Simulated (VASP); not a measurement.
# ZrBr in VASP: further runs, part 2 of 2

VASP 6.6.1. Earlier steps stand in the parts before.

**3. Single point, PBEsol (strained)**

File INCAR:

```
SYSTEM = ZrBr
ALGO = Normal
EDIFF = 1E-6
ENCUT = 520
GGA = PS
ISIF = 2
ISMEAR = 0
LASPH = .TRUE.
LCHARG = .FALSE.
LREAL = .FALSE.
LWAVE = .FALSE.
NBANDS = 27
NELM = 80
PREC = Accurate
SIGMA = 0.1
```

File KPOINTS:

```
k-points
0
G
  15 15 4
  0 0 0
```

File POSCAR:

```
ZrBr
1.0
    3.4530399431      0.0000000000      0.0000000000
   -1.7265199716      2.9904203110      0.0000000000
    0.0000000000      0.0000000000      9.0859704284
Zr Br
2 2
Direct
    0.6666666667      0.3333333333      0.6255103077
    0.3333333333      0.6666666667      0.3744896923
    0.6666666667      0.3333333333      0.1863136428
    0.3333333333      0.6666666667      0.8136863572
```

Potentials or basis: VASP PAW PBE potentials, release 64 (Zr_sv, Br).

Command:

```bash
$ cat potpaw_PBE.64/Zr_sv/POTCAR potpaw_PBE.64/Br/POTCAR > POTCAR
$ mpirun -np 1 vasp_std > vasp.out
```

Wall time 3.4 min (1 thread of Intel Xeon Platinum 8259CL at 2.50GHz (Skylake/Cascade Lake), shared host); peak memory 0.37 GiB.

It converged, with:

```
Free energy            : -25.3150 eV
Pressure               : 7.9 GPa
Largest force          : 1.938 eV/Å
Band gap on the k mesh : zero (bands 19 and 20 overlap by 0.37 eV)
```

Forces on the atoms (eV/Å):
```
Zr   0.000  0.000 -0.390
Zr   0.000  0.000  0.390
Br   0.000  0.000 -1.938
Br   0.000  0.000  1.938
```

Stress tensor (GPa, compression positive):
```
 2.84  0.00  0.00
 0.00  2.84  0.00
 0.00  0.00 17.90
```

Levels at points of the mesh, in eV from the Fermi level:
| k point | band 17 | band 18 | band 19 | band 20 | band 21 | band 22 |
| --- | --- | --- | --- | --- | --- | --- |
| (0.00, 0.00, 0.00) | -1.99 | -0.81 | 0.29 | 0.29 | 1.20 | 1.20 |
| (0.00, 0.00, 0.50) | -1.41 | -1.31 | 0.29 | 0.29 | 1.15 | 1.15 |

Caveat: the cell differs from its parent crystal (strained); the cell stands under pressure; the PAW data sets were made with another functional, which shifts forces and pressure a little; this functional lacks dispersion, which binds the layers, so the pressure and a relaxed spacing across them are unreliable.

**4. Single point, PBEsol (strained)**

File INCAR:

```
ALGO = Normal ; EDIFF = 1E-7
ENCUT = 520 ; GGA = PS
ISIF = 2 ; ISMEAR = 0
LASPH = True ; LCHARG = False
LREAL = False ; LWAVE = False
NBANDS = 27 ; NELM = 100
PREC = Accurate ; SIGMA = 0.1
```

File KPOINTS:

```
k-points
0
Gamma
  15 15 4
```

File POSCAR:

```
ZrBr
1.0
    3.2968325560      0.0000000000      0.0000000000
   -1.6484162780      2.8551407455      0.0000000000
    0.0000000000      0.0000000000     10.1326035805
Zr Br
2 2
Direct
    0.6666666667      0.3333333333      0.6228382923
    0.3333333333      0.6666666667      0.3771617077
    0.6666666667      0.3333333333      0.2038085640
    0.3333333333      0.6666666667      0.7961914360
```

Potentials or basis: VASP PAW PBE potentials, release 64 (Zr_sv, Br).

Command:

```bash
$ cat potpaw_PBE.64/Zr_sv/POTCAR potpaw_PBE.64/Br/POTCAR > POTCAR
$ mpirun -np 1 vasp_std > vasp.out
```

OUTCAR:

```text
EDIFF = 1E-7
   ENCUT = 520
   GGA = PS
   ISIF = 2
   ISMEAR = 0
   LASPH = True
   LREAL = False
   NELM = 100
   PREC = Accurate

 ion  position               nearest neighbor table
   1  0.667  0.333  0.623-   4 2.59   4 2.59   4 2.59   2 3.13   2 3.13   2 3.13
   2  0.333  0.667  0.377-   3 2.59   3 2.59   3 2.59   1 3.13   1 3.13   1 3.13
   3  0.667  0.333  0.204-   2 2.59   2 2.59   2 2.59
   4  0.333  0.667  0.796-   1 2.59   1 2.59   1 2.59
[... 920 lines left out ...]

  FORCE on cell =-STRESS in cart. coord.  units (eV):
  Direction    XX          YY          ZZ          XY          YZ          ZX
  --------------------------------------------------------------------------------------
  -------------------------------------------------------------------------------------
  Total        5.8820647      5.8820647      8.0222187     -0.0000000      0.0000000      0.0000000
  in kB       98.8086381     98.8086381    134.7595690     -0.0000000      0.0000000      0.0000000
  external PRESSURE =     110.7922817 kB  Pullay stress =       0.0000000 kB

 VOLUME and BASIS-vectors are now :
 -----------------------------------------------------------------------------
  energy-cutoff  :      520.00
  volume of cell :       95.38
      direct lattice vectors                 reciprocal lattice vectors
     3.296832556  0.000000000  0.000000000     0.303321441  0.175122715  0.000000000
    -1.648416278  2.855140745  0.000000000     0.000000000  0.350245431  0.000000000
     0.000000000  0.000000000 10.132603580     0.000000000  0.000000000  0.098691318

 POSITION                                       TOTAL-FORCE (eV/Angst)
 -----------------------------------------------------------------------------------
      1.64842      0.95171      6.31097         0.000000      0.000000     -1.816205
     -0.00000      1.90343      3.82163         0.000000      0.000000      1.816205
      1.64842      0.95171      2.06511         0.000000      0.000000     -2.113620
     -0.00000      1.90343      8.06749        -0.000000      0.000000      2.113620
 -----------------------------------------------------------------------------------
    total drift:                                0.000000     -0.000000     -0.000000

  FREE ENERGIE OF THE ION-ELECTRON SYSTEM (eV)
  ---------------------------------------------------
  free  energy   TOTEN  =       -25.3506360245 eV

  energy  without entropy=      -25.3364839288  energy(sigma->0) =      -25.34355998
```

OSZICAR:

```text
N       E                     dE             d eps       ncg     rms          rms(c)
DAV:   1     0.344199502178E+03    0.34420E+03   -0.19576E+04  5432   0.133E+03
DAV:   2     0.137889363801E+01   -0.34282E+03   -0.33478E+03  6529   0.363E+02
DAV:   3    -0.247569856000E+02   -0.26136E+02   -0.25860E+02  8665   0.813E+01
DAV:   4    -0.267853558232E+02   -0.20284E+01   -0.20234E+01  7746   0.194E+01
DAV:   5    -0.268729407863E+02   -0.87585E-01   -0.87564E-01  7790   0.327E+00    0.226E+01
DAV:   6    -0.256214617106E+02    0.12515E+01   -0.23968E+00  6073   0.840E+00    0.101E+01
DAV:   7    -0.253553656531E+02    0.26610E+00   -0.13721E+00  6950   0.571E+00    0.118E+00
DAV:   8    -0.253509825051E+02    0.43831E-02   -0.58900E-02  7217   0.164E+00    0.852E-01
DAV:   9    -0.253499527106E+02    0.10298E-02   -0.12461E-02  6999   0.631E-01    0.295E-01
DAV:  10    -0.253502326258E+02   -0.27992E-03   -0.15886E-03  7920   0.204E-01    0.153E-01
DAV:  11    -0.253503874277E+02   -0.15480E-03   -0.11904E-04  7408   0.606E-02    0.672E-02
DAV:  12    -0.253506280726E+02   -0.24064E-03   -0.39817E-04  6818   0.874E-02    0.221E-02
DAV:  13    -0.253506327376E+02   -0.46650E-05   -0.12886E-05  7760   0.183E-02    0.175E-02
DAV:  14    -0.253506355534E+02   -0.28158E-05   -0.45594E-06  7266   0.915E-03    0.174E-03
DAV:  15    -0.253506359758E+02   -0.42242E-06   -0.10106E-06  5956   0.388E-03    0.268E-03
DAV:  16    -0.253506360245E+02   -0.48671E-07   -0.97002E-08  5274   0.132E-03
   1 F= -.25350636E+02 E0= -.25343560E+02  d E =-.141521E-01
```

Wall time 4.5 min (1 thread of Intel Xeon Platinum 8259CL at 2.50GHz (Skylake/Cascade Lake), shared host); peak memory 0.4 GiB.

What came out:

```
Free energy            : -25.3506 eV
Pressure               : 11.1 GPa
Largest force          : 2.114 eV/Å
Band gap on the k mesh : zero (bands 19 and 20 overlap by 0.70 eV)
```

Forces on the atoms (eV/Å):
```
Zr   0.000  0.000 -1.816
Zr   0.000  0.000  1.816
Br   0.000  0.000 -2.114
Br   0.000  0.000  2.114
```

Stress tensor (GPa, compression positive):
```
 9.88  0.00  0.00
 0.00  9.88  0.00
 0.00  0.00 13.48
```

Caveat: the cell differs from its parent crystal (strained); the cell stands under pressure; the PAW data sets were made with another functional, which shifts forces and pressure a little; this functional lacks dispersion, which binds the layers, so the pressure and a relaxed spacing across them are unreliable.

**5. Single point, PBEsol (strained)**

File INCAR:

```
SYSTEM = ZrBr
ALGO     = Normal         ! electronic algorithm
EDIFF    = 1E-6           ! SCF threshold, eV
ENCUT    = 520            ! plane-wave cutoff, eV
GGA      = PS             ! functional
ISIF     = 2              ! what is computed and relaxed
ISMEAR   = 0              ! smearing method
LASPH    = .TRUE.         ! aspherical terms in the spheres
LCHARG   = .FALSE.        ! write CHGCAR
LREAL    = .FALSE.        ! projectors in reciprocal space
LWAVE    = .FALSE.        ! write WAVECAR
NBANDS   = 27             ! bands
NELM     = 100            ! most SCF steps
PREC     = Accurate       ! precision mode
SIGMA    = 0.1            ! smearing width, eV
```

File KPOINTS:

```
k-points
0
G
  15 15 4
  0 0 0
```

File POSCAR:

```
ZrBr
1.0
    3.3706182656      0.0000000000      0.0000000000
   -1.6853091328      2.9190410445      0.0000000000
    0.0000000000      0.0000000000     10.3459657119
Zr Br
2 2
Direct
    0.6666666667      0.3333333333      0.6254364889
    0.3333333333      0.6666666667      0.3745635111
    0.6666666667      0.3333333333      0.2037282780
    0.3333333333      0.6666666667      0.7962717220
```

Command:

```bash
$ cat potpaw_PBE.64/Zr_sv/POTCAR potpaw_PBE.64/Br/POTCAR > POTCAR
$ mpirun -np 1 vasp_std > vasp.out
```

It took 4.4 min on 1 thread of Intel Xeon Platinum 8259CL at 2.50GHz (Skylake/Cascade Lake), shared host; peak memory 0.4 GiB.

The run converged. Its results:

- Free energy: -25.5610 eV
- Pressure: 4.6 GPa
- Largest force: 1.948 eV/Å
- Band gap on the k mesh: zero (bands 19 and 20 overlap by 0.60 eV)

Forces in eV/Å, atoms in the order of the input:
```
Zr   0.000  0.000 -1.948
Zr   0.000  0.000  1.948
Br   0.000  0.000 -1.521
Br   0.000  0.000  1.521
```

Stress tensor (GPa, compression positive):
```
3.71 0.00 0.00
0.00 3.71 0.00
0.00 0.00 6.50
```

Levels at points of the mesh, in eV from the Fermi level:
```tsv
k point	band 17	band 18	band 19	band 20	band 21	band 22
(0.00, 0.00, 0.00)	-2.17	-1.05	0.41	0.86	0.86	1.35
(0.00, 0.00, 0.50)	-1.88	-1.38	0.52	0.86	0.86	1.35
```

Caveat: the cell differs from its parent crystal (strained); the cell stands under pressure; the PAW data sets were made with another functional, which shifts forces and pressure a little; this functional lacks dispersion, which binds the layers, so the pressure and a relaxed spacing across them are unreliable.

**6. Summary**

| cell | gap on the mesh (eV) | pressure (GPa) | largest force (eV/Å) |
| --- | --- | --- | --- |
| a = 3.353, b = 3.353, c = 9.396 Å, angles 90.0, 90.0, 120.0°, 4 atoms, atomic positions A | none | 8.8 | 2.37 |
| a = 3.453, b = 3.453, c = 9.086 Å, angles 90.0, 90.0, 120.0°, 4 atoms, atomic positions B | none | 7.9 | 1.94 |
| a = 3.297, b = 3.297, c = 10.133 Å, angles 90.0, 90.0, 120.0°, 4 atoms, atomic positions C | none | 11.1 | 2.11 |
| a = 3.371, b = 3.371, c = 10.346 Å, angles 90.0, 90.0, 120.0°, 4 atoms, atomic positions D | none | 4.6 | 1.95 |

Alike in all rows: task single point; level PBEsol; potentials or basis VASP PAW PBE potentials, release 64 (Zr_sv, Br); no spin polarisation; k mesh 15 × 15 × 4; cutoff (eV) 520; smearing gaussian 0.1 eV.

Caveats: the cell stands under pressure; the PAW data sets were made with another functional, which shifts forces and pressure a little; this functional lacks dispersion, which binds the layers, so the pressure and a relaxed spacing across them are unreliable.

Absolute energies hang on the potentials; compare differences alone.
